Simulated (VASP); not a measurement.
# MnAs (P6_3/mmc) in VASP: single point with PBEsol+U

Aim: the single point of MnAs with PBEsol+U.

All numbers are computed with VASP 6.6.1; they aren't measurements. Logs are shortened: lines on timing, memory, paths and dates and some standing lists are left out, and cuts for length are marked.

## Step 1: The cell of the first run

The structure is hexagonal, space group P6_3/mmc (No. 194). The conventional cell has a = 3.803 Å, b = 3.803 Å, c = 5.973 Å, α = 90.00°, β = 90.00°, γ = 120.00°. Within 3.5 Å of Mn (site symmetry -3m) lie 6 As at 2.66 Å and 2 Mn at 2.99 Å. As (site symmetry -6m2) has 6 Mn at 2.66 Å within 3.5 Å.

## Step 2: Single point, PBEsol+U, collinear spin, ferromagnetic start

INCAR

```
SYSTEM = MnAs
PREC     = Accurate       ! precision mode
ENCUT    = 520            ! plane-wave cutoff, eV
EDIFF    = 1E-7           ! SCF threshold, eV
ISMEAR   = 0              ! smearing method
SIGMA    = 0.1            ! smearing width, eV
LREAL    = .FALSE.        ! projectors in reciprocal space
LASPH    = .TRUE.         ! aspherical terms in the spheres
NELM     = 150            ! most SCF steps
ALGO     = Normal         ! electronic algorithm
ISIF     = 2              ! what is computed and relaxed
LWAVE    = .FALSE.        ! write WAVECAR
LCHARG   = .FALSE.        ! write CHGCAR
ISPIN    = 2              ! spin polarisation
MAGMOM   = 4 4 0 0        ! initial moments
LORBIT   = 11             ! projections on sites
LMAXMIX  = 4              ! l up to which the mixer works
LDAU     = .TRUE.         ! DFT+U
LDAUTYPE = 2            
LDAUL    = 2 -1           ! shell
LDAUU    = 3.9 0          ! U, eV
LDAUJ    = 0 0          
LDAUPRINT= 1            
GGA      = PS             ! functional
NBANDS   = 30             ! bands
```

KPOINTS

```
Automatic mesh
0
G
  9 9 4
  0 0 0
```

POSCAR

```
MnAs
1.0
    3.8028962215      0.0000000000      0.0000000000
   -1.9014481108      3.2934047358      0.0000000000
    0.0000000000      0.0000000000      5.9733400034
Mn As
2 2
Direct
    0.0000000000      0.0000000000      0.0000000000
    0.0000000000      0.0000000000      0.5000000000
    0.6666666667      0.3333333333      0.7500000000
    0.3333333333      0.6666666667      0.2500000000
```

Potentials or basis: VASP PAW PBE potentials, release 64 (Mn_pv, As).

Launch:

```
$ cat potpaw_PBE.64/Mn_pv/POTCAR potpaw_PBE.64/As/POTCAR > POTCAR
$ mpirun -np 1 vasp_std > vasp.out
```

OUTCAR:

```text
SYSTEM = MnAs
   PREC = Accurate
   ENCUT = 520
   EDIFF = 1E-7
   ISMEAR = 0
   LREAL = .FALSE.
   LASPH = .TRUE.
   NELM = 150
   ISIF = 2
   ISPIN = 2
   LORBIT = 11
   GGA = PS

 ion  position               nearest neighbor table
   1  0.000  0.000  0.000-   3 2.66   4 2.66   3 2.66   4 2.66   3 2.66   4 2.66   2 2.99   2 2.99

   2  0.000  0.000  0.500-   3 2.66   4 2.66   3 2.66   4 2.66   3 2.66   4 2.66   1 2.99   1 2.99

   3  0.667  0.333  0.750-   1 2.66   2 2.66   1 2.66   2 2.66   1 2.66   2 2.66
   4  0.333  0.667  0.250-   1 2.66   2 2.66   1 2.66   2 2.66   1 2.66   2 2.66

  LATTYP: Found a hexagonal cell.
 ALAT       =     3.8028962215
 C/A-ratio  =     1.5707344233

  Lattice vectors:

 A1 = (   3.8028962215,   0.0000000000,   0.0000000000)
 A2 = (  -1.9014481108,   3.2934047358,   0.0000000000)
 A3 = (   0.0000000000,   0.0000000000,   5.9733400034)

Analysis of symmetry for initial positions (statically):
=====================================================================
 Subroutine PRICEL returns:
 Original cell was already a primitive cell.

 Routine SETGRP: Setting up the symmetry group for a
 hexagonal supercell.

 Subroutine GETGRP returns: Found 24 space group operations
 (whereof 12 operations were pure point group operations)
 out of a pool of 24 trial point group operations.

The static configuration has the point symmetry D_3d.
 The point group associated with its full space group is D_6h.

Analysis of symmetry for dynamics (positions and initial velocities):
=====================================================================
 Subroutine PRICEL returns:
 Original cell was already a primitive cell.

 Routine SETGRP: Setting up the symmetry group for a
 hexagonal supercell.

 Subroutine GETGRP returns: Found 24 space group operations
 (whereof 12 operations were pure point group operations)
 out of a pool of 24 trial point group operations.

The dynamic configuration has the point symmetry D_3d.
 The point group associated with its full space group is D_6h.

Analysis of structural, dynamic, and magnetic symmetry:
=====================================================================
 Subroutine PRICEL returns:
 Original cell was already a primitive cell.

 Routine SETGRP: Setting up the symmetry group for a
 hexagonal supercell.

 Subroutine GETGRP returns: Found 24 space group operations
 (whereof 12 operations were pure point group operations)
 out of a pool of 24 trial point group operations.

The overall configuration has the point symmetry D_3d.
 The point group associated with its full space group is D_6h.

 Subroutine INISYM returns: Found 24 space group operations
 (whereof 12 operations are pure point group operations),
 and found     1 'primitive' translations

----------------------------------------------------------------------------------------

                                     Primitive cell

  volume of cell :      74.8130

  direct lattice vectors                    reciprocal lattice vectors
     3.802896222  0.000000000  0.000000000     0.262957478  0.151818571  0.000000000
    -1.901448111  3.293404736  0.000000000     0.000000000  0.303637142  0.000000000
     0.000000000  0.000000000  5.973340003     0.000000000  0.000000000  0.167410527

  length of vectors
     3.802896222  3.802896222  5.973340003     0.303637142  0.303637142  0.167410527

  position of ions in fractional coordinates (direct lattice)
     0.000000000  0.000000000  0.000000000
     0.000000000  0.000000000  0.500000000
     0.666666667  0.333333333  0.750000000
     0.333333333  0.666666667  0.250000000

  ion indices of the primitive-cell ions
   primitive index   ion index
                 1           1
[... 97 lines left out ...]
  Fermi-wavevector in a.u.,A,eV,Ry     =   1.282872  2.424277 22.391939  1.645761
  Thomas-Fermi vector in A             =   2.415158
   LORBIT       =     11    0 simple, 1 ext, 2 COOP (PROOUT), +10 PAW based schemes
 LDA+U is selected, type is set to LDAUTYPE =  2
   angular momentum for each species LDAUL =     2   -1
   U (eV)           for each species LDAUU =   3.9  0.0
   J (eV)           for each species LDAUJ =   0.0  0.0
   GGA     = PS    functional components
   LHFCALC =     F    Hartree Fock is set to
   AEXX    =    0.0000 exact exchange contribution
   IVDW    =     0    specifies the selected vdW correction
   LEPSILON=     F    determine dielectric tensor
   LRPA    =     F    only Hartree local field effects (RPA)
 spin polarized calculation
 Gauss-broadening in eV      SIGMA  =   0.10
  energy-cutoff  :      520.00
  volume of cell :       74.81
 maximum number of plane-waves:      2037
   NGX = 15   NGY = 15   NGZ = 23

atom =   1  type =  1  l = 2

 onsite density matrix

spin component  1

  0.9114  0.0000  0.0000  0.0168 -0.0000
  0.0000  0.8998  0.0000 -0.0000  0.0168
  0.0000  0.0000  0.9230  0.0000  0.0000
  0.0168 -0.0000  0.0000  0.8998 -0.0000
 -0.0000  0.0168  0.0000 -0.0000  0.9114

spin component  2

  0.0653 -0.0000  0.0000 -0.0560 -0.0000
 -0.0000  0.1039 -0.0000 -0.0000 -0.0560
  0.0000 -0.0000  0.0433 -0.0000  0.0000
 -0.0560 -0.0000 -0.0000  0.1039  0.0000
 -0.0000 -0.0560  0.0000  0.0000  0.0653

 occupancies and eigenvectors

  o =  0.0253  v =  0.0000  0.0000  0.0000  0.0000  0.0000  0.6926  0.3053 -0.0000  0.4940  0.4279      0.0000  0.0000  0.0000  0.0000  0.0000  0.0000  0.0000  0.0000  0.0000  0.0000
  o =  0.0253  v =  0.0000  0.0000  0.0000  0.0000  0.0000 -0.4279  0.4940  0.0000 -0.3053  0.6926      0.0000  0.0000  0.0000  0.0000  0.0000  0.0000  0.0000  0.0000  0.0000  0.0000
  o =  0.0433  v =  0.0000  0.0000  0.0000  0.0000  0.0000  0.0000  0.0000  1.0000  0.0000  0.0000      0.0000  0.0000  0.0000  0.0000  0.0000  0.0000  0.0000  0.0000  0.0000  0.0000
  o =  0.1439  v =  0.0000  0.0000  0.0000  0.0000  0.0000 -0.4943  0.4272 -0.0000  0.6930 -0.3048      0.0000  0.0000  0.0000  0.0000  0.0000  0.0000  0.0000  0.0000  0.0000  0.0000
  o =  0.1439  v =  0.0000  0.0000  0.0000  0.0000  0.0000  0.3048  0.6930  0.0000 -0.4272 -0.4943      0.0000  0.0000  0.0000  0.0000  0.0000  0.0000  0.0000  0.0000  0.0000  0.0000
  o =  0.8878  v =  0.4936 -0.4275 -0.0000 -0.6935  0.3043  0.0000  0.0000  0.0000  0.0000  0.0000      0.0000  0.0000  0.0000  0.0000  0.0000  0.0000  0.0000  0.0000  0.0000  0.0000
  o =  0.8878  v =  0.3043  0.6935 -0.0000 -0.4275 -0.4936  0.0000  0.0000  0.0000  0.0000  0.0000      0.0000  0.0000  0.0000  0.0000  0.0000  0.0000  0.0000  0.0000  0.0000  0.0000
  o =  0.9230  v =  0.0000  0.0000 -1.0000  0.0000  0.0000  0.0000  0.0000  0.0000  0.0000  0.0000      0.0000  0.0000  0.0000  0.0000  0.0000  0.0000  0.0000  0.0000  0.0000  0.0000
  o =  0.9234  v =  0.6935  0.3043  0.0000  0.4936  0.4275  0.0000  0.0000  0.0000  0.0000  0.0000      0.0000  0.0000  0.0000  0.0000  0.0000  0.0000  0.0000  0.0000  0.0000  0.0000
  o =  0.9234  v = -0.4275  0.4936 -0.0000 -0.3043  0.6935  0.0000  0.0000  0.0000  0.0000  0.0000      0.0000  0.0000  0.0000  0.0000  0.0000  0.0000  0.0000  0.0000  0.0000  0.0000

atom =   2  type =  1  l = 2

 onsite density matrix

spin component  1

  0.9114 -0.0000  0.0000 -0.0168 -0.0000
 -0.0000  0.8998 -0.0000 -0.0000 -0.0168
  0.0000 -0.0000  0.9230 -0.0000  0.0000
 -0.0168 -0.0000 -0.0000  0.8998  0.0000
 -0.0000 -0.0168  0.0000  0.0000  0.9114

spin component  2

  0.0653  0.0000  0.0000  0.0560 -0.0000
  0.0000  0.1039  0.0000 -0.0000  0.0560
  0.0000  0.0000  0.0433  0.0000  0.0000
  0.0560 -0.0000  0.0000  0.1039 -0.0000
 -0.0000  0.0560  0.0000 -0.0000  0.0653

 occupancies and eigenvectors

  o =  0.0253  v =  0.0000  0.0000  0.0000  0.0000  0.0000  0.6930 -0.3048 -0.0000 -0.4943  0.4273      0.0000  0.0000  0.0000  0.0000  0.0000  0.0000  0.0000  0.0000  0.0000  0.0000
  o =  0.0253  v =  0.0000  0.0000  0.0000  0.0000  0.0000 -0.4273 -0.4943  0.0000  0.3048  0.6930      0.0000  0.0000  0.0000  0.0000  0.0000  0.0000  0.0000  0.0000  0.0000  0.0000
  o =  0.0433  v =  0.0000  0.0000  0.0000  0.0000  0.0000  0.0000 -0.0000  1.0000 -0.0000  0.0000      0.0000  0.0000  0.0000  0.0000  0.0000  0.0000  0.0000  0.0000  0.0000  0.0000
  o =  0.1439  v =  0.0000  0.0000  0.0000  0.0000  0.0000 -0.4944 -0.4272 -0.0000 -0.6930 -0.3047      0.0000  0.0000  0.0000  0.0000  0.0000  0.0000  0.0000  0.0000  0.0000  0.0000
  o =  0.1439  v =  0.0000  0.0000  0.0000  0.0000  0.0000  0.3047 -0.6930  0.0000  0.4272 -0.4944      0.0000  0.0000  0.0000  0.0000  0.0000  0.0000  0.0000  0.0000  0.0000  0.0000
  o =  0.8878  v =  0.4936  0.4275 -0.0000  0.6935  0.3043  0.0000  0.0000  0.0000  0.0000  0.0000      0.0000  0.0000  0.0000  0.0000  0.0000  0.0000  0.0000  0.0000  0.0000  0.0000
  o =  0.8878  v =  0.3043 -0.6935 -0.0000  0.4275 -0.4936  0.0000  0.0000  0.0000  0.0000  0.0000      0.0000  0.0000  0.0000  0.0000  0.0000  0.0000  0.0000  0.0000  0.0000  0.0000
  o =  0.9230  v =  0.0000 -0.0000 -1.0000 -0.0000  0.0000  0.0000  0.0000  0.0000  0.0000  0.0000      0.0000  0.0000  0.0000  0.0000  0.0000  0.0000  0.0000  0.0000  0.0000  0.0000
  o =  0.9234  v =  0.6935 -0.3043  0.0000 -0.4936  0.4275  0.0000  0.0000  0.0000  0.0000  0.0000      0.0000  0.0000  0.0000  0.0000  0.0000  0.0000  0.0000  0.0000  0.0000  0.0000
  o =  0.9234  v = -0.4275 -0.4936 -0.0000  0.3043  0.6935  0.0000  0.0000  0.0000  0.0000  0.0000      0.0000  0.0000  0.0000  0.0000  0.0000  0.0000  0.0000  0.0000  0.0000  0.0000

 number of electron      36.0000045 magnetization       8.0750764

 Free energy of the ion-electron system (eV)
  ---------------------------------------------------
  ext. energy  EPLUGINS =         0.00000000
  ---------------------------------------------------
  free energy    TOTEN  =       -26.01609545 eV

  energy without entropy =      -26.01272753  energy(sigma->0) =      -26.01441149

 E-fermi :   5.7853     XC(G=0): -10.8069

 val. band max:        5.7250738856   @ k =   0.4444   0.0000   0.0000
 cond. band min:       5.7902024680   @ k =   0.1111   0.0000   0.0000
 fundamental gap:      0.0651285824
 Fermi energy:         5.7853291280

 spin component 1

 k-point     1 :       0.0000    0.0000    0.0000
  band No.  band energies     occupation
      1     -44.7358      1.00000
      2     -44.7285      1.00000
      3     -44.7285      1.00000
      4     -44.7234      1.00000
      5     -44.7234      1.00000
      6     -44.6800      1.00000
[... 1577 lines left out ...]
     29      15.3107      0.00000
     30      15.6694      0.00000

 [... further k-points ...]
[... 5 lines left out ...]
  --------------------------------------------------------------------------------------
  -------------------------------------------------------------------------------------
  Total       -0.2996531     -0.2996531     -0.1657948      0.0000000      0.0000000      0.0000000
  in kB       -6.4173034     -6.4173034     -3.5506231      0.0000000      0.0000000      0.0000000
  external PRESSURE =      -5.4617433 kB  Pullay stress =       0.0000000 kB

 VOLUME and BASIS-vectors are now :
 -----------------------------------------------------------------------------
  energy-cutoff  :      520.00
  volume of cell :       74.81
      direct lattice vectors                 reciprocal lattice vectors
     3.802896222  0.000000000  0.000000000     0.262957478  0.151818571  0.000000000
    -1.901448111  3.293404736  0.000000000     0.000000000  0.303637142  0.000000000
     0.000000000  0.000000000  5.973340003     0.000000000  0.000000000  0.167410527

 POSITION                                       TOTAL-FORCE (eV/Angst)
 -----------------------------------------------------------------------------------
      0.00000      0.00000      0.00000         0.000000      0.000000      0.000000
      0.00000      0.00000      2.98667        -0.000000      0.000000      0.000000
      1.90145      1.09780      4.48001        -0.000000      0.000000     -0.000000
     -0.00000      2.19560      1.49334         0.000000     -0.000000      0.000000
 -----------------------------------------------------------------------------------
    total drift:                               -0.000000      0.000000      0.000000

  FREE ENERGIE OF THE ION-ELECTRON SYSTEM (eV)
  ---------------------------------------------------
  free  energy   TOTEN  =       -26.0160954546 eV

  energy  without entropy=      -26.0127275252  energy(sigma->0) =      -26.01441149

 total charge

# of ion       s       p       d       tot
------------------------------------------
    1        0.279   6.227   4.907  11.413
    2        0.279   6.227   4.907  11.413
    3        1.246   1.519   0.029   2.794
    4        1.246   1.519   0.029   2.794
--------------------------------------------------
tot          3.048  15.493   9.872  28.413

 magnetization (x)

# of ion       s       p       d       tot
------------------------------------------
    1        0.046   0.030   4.155   4.231
    2        0.046   0.030   4.155   4.231
    3        0.017  -0.255   0.008  -0.230
    4        0.017  -0.255   0.008  -0.230
--------------------------------------------------
tot          0.126  -0.449   8.326   8.003
```

Run time: 2.1 min. Hardware: 1 thread of Intel Xeon Platinum 8488C (Sapphire Rapids), shared host; peak memory 0.29 GiB.

Results:

```yaml
Free_energy: -26.0161 eV
Pressure: -0.5 GPa
Net_moment: 8.08 μB per cell
Site_moments: Mn +4.23; As -0.23 μB
Valence_electrons_inside_the_program's_atomic_spheres: Mn 11.41; As 2.79
```

Levels at points of the mesh, in eV from the Fermi level:
Spin up:
| k point | band 19 | band 20 | band 21 | band 22 | band 23 | band 24 | band 25 | band 26 |
| --- | --- | --- | --- | --- | --- | --- | --- | --- |
| (0.00, 0.00, 0.00) | -2.95 | 0.65 | 0.65 | 1.31 | 1.95 | 1.95 | 3.52 | 3.78 |
| (0.00, 0.00, 0.50) | -2.04 | -2.04 | 1.44 | 1.44 | 1.44 | 1.44 | 4.67 | 4.67 |
Spin down:
```
           k point  band 12  band 13  band 14  band 15  band 16  band 17
(0.00, 0.00, 0.00)     0.51     0.51     0.62     1.04     1.55     1.55
(0.00, 0.00, 0.50)    -1.07    -1.07    -1.07     1.96     1.96     2.09
```

Eigenvalues of the final occupation matrices:
| site | spin | trace | eigenvalues |
| --- | --- | --- | --- |
| site 1 d | 1 | 4.55 | 0.89 0.89 0.92 0.92 0.92 |
| site 1 d | 2 | 0.38 | 0.03 0.03 0.04 0.14 0.14 |
| site 2 d | 1 | 4.55 | 0.89 0.89 0.92 0.92 0.92 |
| site 2 d | 2 | 0.38 | 0.03 0.03 0.04 0.14 0.14 |

Caveat: the PAW data sets were made with another functional, which shifts forces and pressure a little; the run started ferromagnetic, and an antiferromagnetic order may lie lower in energy; the U is typed as a test and isn't derived for this compound. The state reached can hang on the start; a lower one may exist.
